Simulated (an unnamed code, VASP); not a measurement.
# HfS2: VASP beside the unnamed code, part 2 of 2

Wanted: the spread between two codes on one cell, functional and k mesh.  The cell comes out of the VASP series on this material, whose earlier steps may have relaxed, scaled or displaced it; both programs get it as it stands.

VASP 6.6.1 and the unnamed code.

So far. Step 2 (unnamed code: single point, PBE): The run ends at a pressure of 1.14 GPa, with forces up to 0.060 eV/Å.

### 6. VASP: single point, PBE, spin-orbit coupling

Level of this step: PBE, spin-orbit coupling; plane waves and PAW (Hf_pv, S) (VASP).

With cell and atoms fixed, the geometry can't cause a difference; cores, projectors, grids and the points listed under the comparison can.

File INCAR:

```
SYSTEM = HfS2
PREC = Accurate
ENCUT = 400
EDIFF = 1E-08
NELM = 100
ISMEAR = 0
SIGMA = 0.02
LREAL = .FALSE.
ALGO = Normal
GGA = PE
LNONCOLLINEAR = .TRUE.
MAGMOM = 0 0 0 0 0 0 0 0 0
NBANDS = 34
GGA_COMPAT = .FALSE.
LASPH = .TRUE.
LSORBIT = .TRUE.
LMAXMIX = 4
LORBIT = 11
LWAVE = .FALSE.
LCHARG = .FALSE.
KPAR = 4
```

File POSCAR:

```
HfS2
1.0
    3.6396640000      0.0000000000      0.0000000000
   -1.8198320000      3.1520420000      0.0000000000
    0.0000000000      0.0000000000      6.0555620000
Hf S
1 2
Direct
    0.0000000000      0.0000000000      0.0000000000
    0.6666670000      0.3333330000      0.7618284402
    0.3333330000      0.6666670000      0.2381715598
```

File KPOINTS:

```
Automatic mesh
0
Gamma
8 8 6
0 0 0
```

File KPOINTS_OPT:

```
points round the band edges
26
Reciprocal
  0.0000000000   0.0000000000   0.0000000000 1
  0.5000000000  -0.0000000000   0.5000000000 1
 -0.0046341641   0.0023170821   0.0000000000 1
  0.0046341641  -0.0023170821   0.0000000000 1
  0.0000000000  -0.0040133045   0.0000000000 1
  0.0000000000   0.0040133045   0.0000000000 1
  0.0000000000   0.0000000000  -0.0077101810 1
  0.0000000000   0.0000000000   0.0077101810 1
 -0.0173781155   0.0086890578   0.0000000000 1
  0.0173781155  -0.0086890578   0.0000000000 1
  0.0000000000  -0.0150498920   0.0000000000 1
  0.0000000000   0.0150498920   0.0000000000 1
  0.0000000000   0.0000000000  -0.0289131788 1
  0.0000000000   0.0000000000   0.0289131788 1
  0.4953658359   0.0023170821   0.5000000000 1
  0.5046341641  -0.0023170821   0.5000000000 1
  0.5000000000  -0.0040133045   0.5000000000 1
  0.5000000000   0.0040133045   0.5000000000 1
  0.5000000000   0.0000000000   0.4922898190 1
  0.5000000000   0.0000000000   0.5077101810 1
  0.4826218845   0.0086890578   0.5000000000 1
  0.5173781155  -0.0086890578   0.5000000000 1
  0.5000000000  -0.0150498920   0.5000000000 1
  0.5000000000   0.0150498920   0.5000000000 1
  0.5000000000   0.0000000000   0.4710868212 1
  0.5000000000   0.0000000000   0.5289131788 1
```

Potentials, in the order of the species: Hf_pv and S (PBE family, release 64).

Run with:

```bash
$ mpirun -np 4 vasp_ncl
```

Numbers of over 12 decimals in the logs are rounded to 6 here.

The program printed:

```text
[... set-up lines as in an earlier step ...]
 entering main loop
       N       E                     dE             d eps       ncg     rms          rms(c)
DAV:   1     0.989246976128E+02    0.98925E+02   -0.91569E+03  3488   0.938E+02
DAV:   2    -0.182247390451E+02   -0.11715E+03   -0.11193E+03  4380   0.245E+02
DAV:   3    -0.252807504924E+02   -0.70560E+01   -0.69961E+01  4352   0.520E+01
DAV:   4    -0.254151543847E+02   -0.13440E+00   -0.13424E+00  4520   0.842E+00
[...]
DAV:  17    -0.235613180667E+02   -0.46537E-07   -0.79859E-09  3328   0.493E-04    0.150E-03
DAV:  18    -0.235613181040E+02   -0.37311E-07   -0.13629E-08  3394   0.640E-04    0.738E-04
DAV:  19    -0.235613180970E+02    0.69720E-08   -0.68024E-10  2430   0.173E-04
   1 F= -.23561318E+02 E0= -.23561318E+02  d E =-.617292E-21  mag=    -0.0000    -0.0000    -0.0000
 Start KPOINTS_OPT (optional k-point list driver)
k-point batch [1-26\26]
       N       E                     dE             ncg
DAV:   1    -0.181728962598E+04   -0.10596E+05     1872
DAV:   2    -0.466854491661E+04   -0.28513E+04     2306
DAV:   3    -0.485504767370E+04   -0.18650E+03     2154
DAV:   4    -0.485998006709E+04   -0.49324E+01     2298
[...]
DAV:   9    -0.486010812157E+04   -0.35045E-06     2166
DAV:  10    -0.486010812158E+04   -0.16053E-07     1750
DAV:  11    -0.486010812158E+04   -0.15316E-08     1586
```

Hardware: 4 MPI ranks of Intel Xeon Platinum 8488C (Sapphire Rapids), shared host.

From OUTCAR (step 6):

```text
  Total        0.1573989      0.1573990      0.4224104      0.0000000     -0.0000000      0.0000000
  in kB        3.6299833      3.6299845      9.7417609      0.0000000     -0.0000000      0.0000000
  external PRESSURE =       5.6672429 kB  Pullay stress =       0.0000000 kB

 POSITION                                       TOTAL-FORCE (eV/Angst)
 -----------------------------------------------------------------------------------
      0.00000      0.00000      0.00000         0.000000      0.000000      0.000000
      1.81983      1.05068      4.61330        -0.000000      0.000000      0.001349
     -0.00000      2.10136      1.44226         0.000000     -0.000000     -0.001349
 -----------------------------------------------------------------------------------
    total drift:                                0.000000     -0.000000     -0.000000

  FREE ENERGIE OF THE ION-ELECTRON SYSTEM (eV)
  ---------------------------------------------------
  free  energy   TOTEN  =       -23.5613180970 eV

  energy  without entropy=      -23.5613180970  energy(sigma->0) =      -23.56131810

 magnetization (x)
# of ion       s       p       d       tot
------------------------------------------
    1       -0.000   0.000   0.000   0.000
    2       -0.000   0.000   0.000  -0.000
    3        0.000  -0.000   0.000  -0.000
--------------------------------------------------
tot         -0.000  -0.000   0.000  -0.000

 magnetization (y)
# of ion       s       p       d       tot
------------------------------------------
    1       -0.000   0.000   0.000  -0.000
    2        0.000   0.000   0.000   0.000
    3        0.000   0.000   0.000   0.000
--------------------------------------------------
tot         -0.000   0.000   0.000  -0.000

 magnetization (z)
# of ion       s       p       d       tot
------------------------------------------
    1        0.000  -0.000   0.000   0.000
    2        0.000   0.000   0.000   0.000
    3        0.000   0.000   0.000   0.000
--------------------------------------------------
tot          0.000  -0.000   0.000   0.000

[... 1 part as in an earlier step ...]

[... 2 further parts left out ...]
[key lines of the parts left out:]
E-fermi :   3.0350
```

The run ends at a pressure of 0.57 GPa, with forces up to 0.0013 eV/Å.

### 7. The unnamed code: single point, PBE, spin-orbit coupling

The same cell, functional, mesh and smearing now go to the unnamed code, which takes its cutoff from its data sets.

The cell comes out of the VASP series on this material, whose earlier steps may have relaxed, scaled or displaced it; both programs get it as it stands.

File input.yaml:

```yaml
crystal:
  lattice:
    - [3.639664, 0.0, 0.0]
    - [-1.819832, 3.152042, 0.0]
    - [0.0, 0.0, 6.055562]
  atoms:
    - { symbol: Hf, position: [0.0, 0.0, 0.0] }
    - { symbol: S, position: [0.666667, 0.333333, 0.7618284402] }
    - { symbol: S, position: [0.333333, 0.666667, 0.2381715598] }
hamiltonian:
  xc: pbe
  pseudopotentials: { kind: paw_fr }
magnetization:
  noncollinear: true
  spin_orbit: true
kpoints:
  mp_grid: { grid: [8, 8, 6] }
scf:
  occupations: { method: gaussian, width: 0.02 }
  n_extra_bands: 8
output:
  forces: true
  stress: true
  eigenvalues: true
  write_density: true
  write_potential: true
  elf: true
  volumetric_format: npy
```

Run with:

```bash
$ dft run input.yaml --threads 2 --pin off --max-ram 4608MiB --backend cpu --events-out ev --progress --plain --runs-dir out
```

The program printed:

```text
[...]
non-collinear run that drives no moment, with spin-orbit: no starting moment large enough to seed its density (crystal.atoms[].spin), no starting occupations that ask for one, no magnetisation constraint and no magnetic field, so the semilocal B_xc is pinned to zero
Crystal: 3 atoms, lattice volume = 69.472 Å³
[...]
k-point 1: bands = [... 34 lower, 8.3197, 8.3197, 8.4469, 8.4469, 10.4227, 10.4227, 10.4582, 10.4582, ... 4 higher]
  k-point 2: bands = [... 34 lower, 8.2634, 8.2634, 8.3989, 8.3989, 10.4156, 10.4156, 10.4422, 10.4422, ... 4 higher]
  k-point 49: bands = [... 34 lower, 6.5962, 6.5962, 6.9259, 6.9259, 10.9139, 10.9139, 11.8736, 11.8736, ... 4 higher]
[key lines of the parts left out:]
SCF converged after 10 iterations
Magnetization: |M| = 0.0000 μB,  M = (+0.0000, +0.0000, +0.0000) μB
Free energy (F): -17548.827620 eV
Fermi energy:    9.027246 eV
P = ⅓ Tr σ = 1.0055 GPa (10.055 kbar)
```

The job ended after 44 s (2 threads of Arm Neoverse N1, shared host; peak memory 0.62 GiB; 83 s of CPU time).

The run ends at a pressure of 1.01 GPa, with forces up to 0.047 eV/Å.

### 8. Side by side

What differs besides the data sets and the points named for the pairs above, as far as they apply: spin-orbit coupling enters by fully relativistic files in the unnamed code and inside the spheres in VASP; the data sets hold 38 valence electrons in the unnamed code (fully relativistic PAW (standard-fr) files) and 22 in VASP. Total energies have different zeros and are not compared.

Compared:

```tsv
quantity	unnamed code	VASP	difference
pressure (GPa)	1.01	0.57	+0.44
gap on the k mesh (eV)	1.112	1.113	-0.001
```

At this near-relaxed geometry the largest component of a force difference is 48 meV/Å.

### 9. Looking for the cause

The difference is large enough to ask for its cause, so further runs change the set-up of one program at a time, as the table lists.

```tsv
run	r.m.s. force difference (meV/Å)
as above	23
The unnamed code's larger PAW set (cutoff 620 eV)	26
norm-conserving potentials (cutoff 789 eV)	18
```

Wall times of the further runs, in the table's order: the unnamed code 73 s and the unnamed code 53 s, on 2 threads of Arm Neoverse N1, shared host.

### 10. The unnamed code: band structure, PBE

The same path points are solved in both programs, so levels can be compared one by one.

The cell comes out of the VASP series on this material, whose earlier steps may have relaxed, scaled or displaced it; both programs get it as it stands.

File input.yaml:

```yaml
crystal:
  lattice:
    - [3.639664, 0.0, 0.0]
    - [-1.819832, 3.152042, 0.0]
    - [0.0, 0.0, 6.055562]
  atoms:
    - { symbol: Hf, position: [0.0, 0.0, 0.0] }
    - { symbol: S, position: [0.666667, 0.333333, 0.7618284402] }
    - { symbol: S, position: [0.333333, 0.666667, 0.2381715598] }
hamiltonian:
  xc: pbe
  pseudopotentials: { kind: paw }
kpoints:
  mp_grid: { grid: [8, 8, 6] }
  band_path:
    path:
      - [0.0, 0.0, 0.0]
      - [0.13333, 0.0, 0.0]
      - [0.3, 0.0, 0.0]
      - [0.46667, 0.0, 0.0]
      - [0.46667, 0.06667, 0.0]
      - [0.41111, 0.17778, 0.0]
      - [0.35556, 0.28889, 0.0]
      - [0.28889, 0.28889, 0.0]
      - [0.17778, 0.17778, 0.0]
      - [0.06667, 0.06667, 0.0]
      - [0.0, 0.0, 0.03333]
      - [0.0, 0.0, 0.2]
      - [0.0, 0.0, 0.36667]
      - [0.0, 0.0, 0.5]
      - [0.16667, 0.0, 0.5]
      - [0.3, 0.0, 0.5]
      - [0.46667, 0.0, 0.5]
      - [0.5, 0.0, 0.5]
      - [0.46667, 0.06667, 0.5]
      - [0.41111, 0.17778, 0.5]
      - [0.35556, 0.28889, 0.5]
      - [0.28889, 0.28889, 0.5]
      - [0.17778, 0.17778, 0.5]
      - [0.06667, 0.06667, 0.5]
      - [0.5, 0.0, 0.46667]
      - [0.5, 0.0, 0.3]
      - [0.5, 0.0, 0.13333]
      - [0.33333, 0.33333, 0.0]
      - [0.33333, 0.33333, 0.16667]
      - [0.33333, 0.33333, 0.33333]
      - [0.33333, 0.33333, 0.5]
    npoints: 1
scf:
  occupations: { method: gaussian, width: 0.02 }
  n_extra_bands: 7
output:
  forces: true
  stress: true
  eigenvalues: true
```

The program printed:

```text
[...]
Crystal: 3 atoms, lattice volume = 69.472 Å³
Basis set: ecut = 420 eV, 1317 PW (Γ), exchange–correlation on 50×50×90 points (8 copies of the dense FFT grid, shifted against one another)
Bands: 26, of which v1, the nominal top of the filled ones, is band 19 counted from 1 (18 counted from 0)
Symmetry: 12 space group operations
[...]
k-point 0: bands = [... 15 lower, 5.7189, 8.3772, 8.4032, 8.4032, 10.4558, 10.4558, 11.0887, 13.8994, ... 3 higher]
  k-point 1: bands = [... 15 lower, 5.7257, 7.9927, 8.3796, 8.3796, 10.4482, 10.4482, 11.1945, 14.0111, ... 3 higher]
  k-point 2: bands = [... 15 lower, 5.7395, 7.2407, 8.3329, 8.3329, 10.4330, 10.4330, 11.3150, 14.1710, ... 3 higher]
  k-point 49: bands = [... 15 lower, 5.3770, 6.2318, 6.5963, 6.9243, 10.9187, 11.9146, 12.1184, 14.1504, ... 3 higher]
[key lines of the parts left out:]
SCF converged after 7 iterations
Free energy (F): -17530.190587 eV
Fermi energy:    9.002354 eV
P = ⅓ Tr σ = 1.1390 GPa (11.390 kbar)
```

It took 6.8 s on 2 threads; peak memory 0.36 GiB.

### 11. VASP: band structure, PBE

The same cell, functional, mesh and smearing now go to VASP, with its own data sets and cutoff.

File INCAR:

```
SYSTEM = HfS2
PREC = Accurate
ENCUT = 400
EDIFF = 1E-06
NELM = 100
ISMEAR = 0
SIGMA = 0.02
LREAL = .FALSE.
ALGO = Normal
GGA = PE
NBANDS = 24
LASPH = .TRUE.
LORBIT = 11
LWAVE = .FALSE.
LCHARG = .FALSE.
KPAR = 4
ISIF = 2
```

POSCAR is that of step 6.

KPOINTS is that of step 6.

File KPOINTS_OPT:

```
Line mode
16
Line-mode
Reciprocal
  0.00000000   0.00000000   0.00000000 GAMMA
  0.50000000   0.00000000   0.00000000 M

  0.50000000   0.00000000   0.00000000 M
  0.33333333   0.33333333   0.00000000 K

  0.33333333   0.33333333   0.00000000 K
  0.00000000   0.00000000   0.00000000 GAMMA

  0.00000000   0.00000000   0.00000000 GAMMA
  0.00000000   0.00000000   0.50000000 A

  0.00000000   0.00000000   0.50000000 A
  0.50000000   0.00000000   0.50000000 L

  0.50000000   0.00000000   0.50000000 L
  0.33333333   0.33333333   0.50000000 H

  0.33333333   0.33333333   0.50000000 H
  0.00000000   0.00000000   0.50000000 A

  0.50000000   0.00000000   0.50000000 L
  0.50000000   0.00000000   0.00000000 M

  0.33333333   0.33333333   0.00000000 K
  0.33333333   0.33333333   0.50000000 H
```

Run with:

```bash
$ mpirun -np 4 vasp_std
```

The program printed:

```text
[... set-up lines as in an earlier step ...]
 entering main loop
       N       E                     dE             d eps       ncg     rms          rms(c)
DAV:   1     0.787428224132E+02    0.78743E+02   -0.88981E+03  2408   0.659E+02
DAV:   2    -0.199363406834E+02   -0.98679E+02   -0.94456E+02  2992   0.179E+02
DAV:   3    -0.246942494306E+02   -0.47579E+01   -0.47341E+01  3184   0.334E+01
DAV:   4    -0.247527510937E+02   -0.58502E-01   -0.58493E-01  2920   0.439E+00
[...]
DAV:  12    -0.229102327346E+02   -0.93828E-05   -0.26608E-05  2952   0.240E-02    0.187E-02
DAV:  13    -0.229102359642E+02   -0.32296E-05   -0.55945E-06  3112   0.100E-02    0.591E-03
DAV:  14    -0.229102363547E+02   -0.39050E-06   -0.60189E-07  2600   0.373E-03
   1 F= -.22910236E+02 E0= -.22910236E+02  d E =-.485002E-22
 Start KPOINTS_OPT (optional k-point list driver)
k-point batch [1-50\144]
       N       E                     dE             ncg
DAV:   1    -0.485834720915E+04   -0.27140E+05     2424
DAV:   2    -0.956187761473E+04   -0.47035E+04     3064
DAV:   3    -0.978425449505E+04   -0.22238E+03     3176
DAV:   4    -0.978705732400E+04   -0.28028E+01     2984
DAV:   5    -0.978711066418E+04   -0.53340E-01     3320
DAV:   6    -0.978711200750E+04   -0.13433E-02     3032
DAV:   7    -0.978711204641E+04   -0.38908E-04     3304
DAV:   8    -0.978711204749E+04   -0.10764E-05     2040
DAV:   9    -0.978711204767E+04   -0.18502E-06     2352
[...]
k-point batch [101-144\144]
       N       E                     dE             ncg
DAV:   1     0.130449421172E+03   -0.31090E+05     2120
DAV:   2    -0.406718866069E+04   -0.41976E+04     2784
DAV:   3    -0.426758550279E+04   -0.20040E+03     2736
DAV:   4    -0.427005620699E+04   -0.24707E+01     2648
DAV:   5    -0.427010300459E+04   -0.46798E-01     2904
DAV:   6    -0.427010415727E+04   -0.11527E-02     2640
DAV:   7    -0.427010419121E+04   -0.33943E-04     2888
DAV:   8    -0.427010419216E+04   -0.94505E-06     1848
```

OUTCAR, selected parts (step 11):

```text
  Total        0.1671801      0.1671802      0.4279367      0.0000000      0.0000000     -0.0000000
  in kB        3.8555607      3.8555619      9.8692092      0.0000000      0.0000000     -0.0000000
  external PRESSURE =       5.8601106 kB  Pullay stress =       0.0000000 kB

 POSITION                                       TOTAL-FORCE (eV/Angst)
 -----------------------------------------------------------------------------------
      0.00000      0.00000      0.00000         0.000000      0.000000      0.000000
      1.81983      1.05068      4.61330        -0.000000     -0.000000      0.003965
     -0.00000      2.10136      1.44226         0.000000      0.000000     -0.003965
 -----------------------------------------------------------------------------------
    total drift:                                0.000000     -0.000000      0.000000

  FREE ENERGIE OF THE ION-ELECTRON SYSTEM (eV)
  ---------------------------------------------------
  free  energy   TOTEN  =       -22.9102363547 eV

  energy  without entropy=      -22.9102363547  energy(sigma->0) =      -22.91023635

[... 1 part as in an earlier step ...]

[... 2 further parts left out ...]
[key lines of the parts left out:]
E-fermi :   2.9955
```

The run ends at a pressure of 0.59 GPa, with forces up to 0.0040 eV/Å.

### 12. Comparison

Compared:

```tsv
quantity	unnamed code	VASP	difference
pressure (GPa)	1.14	0.59	+0.55
gap over the path points (eV)	1.151	1.169	-0.017
```

Levels at points of the path, from each program's valence-band top (eV; 4 filled, then empty):

```tsv
k (reciprocal lattice)	unnamed code	VASP
0.000 0.000 0.000	-2.71 -0.05 -0.03 -0.03 2.03 2.03 2.66	-2.68 -0.05 -0.02 -0.02 2.05 2.05 2.67
0.133 0.000 0.000	-2.60 -1.15 -0.46 -0.01 2.00 2.57 2.97	-2.58 -1.14 -0.46 -0.01 2.02 2.58 2.98
0.300 0.000 0.000	-2.94 -2.40 -1.10 -0.72 1.55 3.50 3.76	-2.92 -2.37 -1.09 -0.71 1.56 3.52 3.77
0.467 0.000 0.000	-2.42 -2.42 -1.72 -1.22 1.30 4.05 4.10	-2.41 -2.38 -1.71 -1.21 1.32 4.06 4.12
0.467 0.067 0.000	-2.38 -2.37 -1.72 -1.46 1.51 4.02 4.03	-2.36 -2.34 -1.71 -1.44 1.52 4.03 4.05
0.411 0.178 0.000	-2.51 -2.22 -2.12 -1.58 2.24 3.75 3.87	-2.49 -2.20 -2.11 -1.57 2.26 3.77 3.88
0.356 0.289 0.000	-3.31 -2.08 -2.04 -1.61 2.63 3.66 3.78	-3.28 -2.06 -2.03 -1.59 2.65 3.67 3.80
0.289 0.289 0.000	-3.14 -2.18 -2.08 -1.50 2.63 3.53 3.85	-3.11 -2.17 -2.06 -1.48 2.65 3.54 3.86
0.178 0.178 0.000	-3.05 -2.33 -1.71 -0.60 2.28 2.87 4.09	-3.03 -2.30 -1.69 -0.59 2.30 2.88 4.11
0.067 0.067 0.000	-2.63 -0.89 -0.42 0.00 2.22 2.25 2.93	-2.60 -0.89 -0.42 0.00 2.24 2.27 2.94
```

At this near-relaxed geometry the largest component of a force difference is 64 meV/Å. Among the levels compared (up to four filled and three empty ones at each point), filled levels agree within 32 meV and empty ones within 21 meV.

### 13. Further runs

The difference is large enough to ask for its cause, so further runs change the set-up of one program at a time, as the table lists.

```tsv
run	r.m.s. force difference (meV/Å)
as above	30
The unnamed code's all-electron LAPW method	32
The unnamed code's larger PAW set (cutoff 620 eV)	33
norm-conserving potentials (cutoff 1143 eV)	30
```

Wall times of the further runs, in the table's order: the unnamed code 48 s, the unnamed code 18 s and the unnamed code 24 s, on 2 threads of Arm Neoverse N1, shared host.

### 14. Outcome

* r.m.s. force difference (single point, PBE): 30 meV/Å
* difference in pressure (single point, PBE): 0.56 GPa
* r.m.s. force difference (single point, PBE, spin-orbit coupling): 23 meV/Å
* r.m.s. force difference (band structure, PBE): 30 meV/Å
* difference in pressure (band structure, PBE): 0.55 GPa

What this shows: The r.m.s. force difference is 30 meV/Å (single point, PBE), beyond the 12 meV/Å picked in this series as the mark of a large difference. For single point, PBE: no further run halves the r.m.s. force difference; only the unnamed code's side was varied, and the unnamed code's runs with other potentials lie closer to each other than to VASP, which for this quantity points to VASP's side; this was not tested here. The all-electron run, which needs no data set, lies 32 meV/Å from VASP, against 30 for the unnamed code's PAW result. For single point, PBE, spin-orbit coupling: no further run halves the r.m.s. force difference; only the unnamed code's side was varied, and the unnamed code's runs with other potentials lie closer to each other than to VASP, which for this quantity points to VASP's side; this was not tested here. For band structure, PBE: no further run halves the r.m.s. force difference; only the unnamed code's side was varied, and the unnamed code's runs with other potentials lie closer to each other than to VASP, which for this quantity points to VASP's side; this was not tested here. 4 further runs on this material are not shown. Differences of this kind measure data sets and numerical settings, not the functional's error against experiment.

[Lines on the potential files, build, host, timing and source positions are cut from VASP's logs without a mark.]

[Logs are printed without paths, hosts, clocks, repeated set-up lines and the standing remarks that a program may print on its own settings, such as how far it seeks lower states.]

[Hosts, paths, dates, database ids (printed as entryN), source tags and the programs' standing remarks are cut or masked in the printed files.]
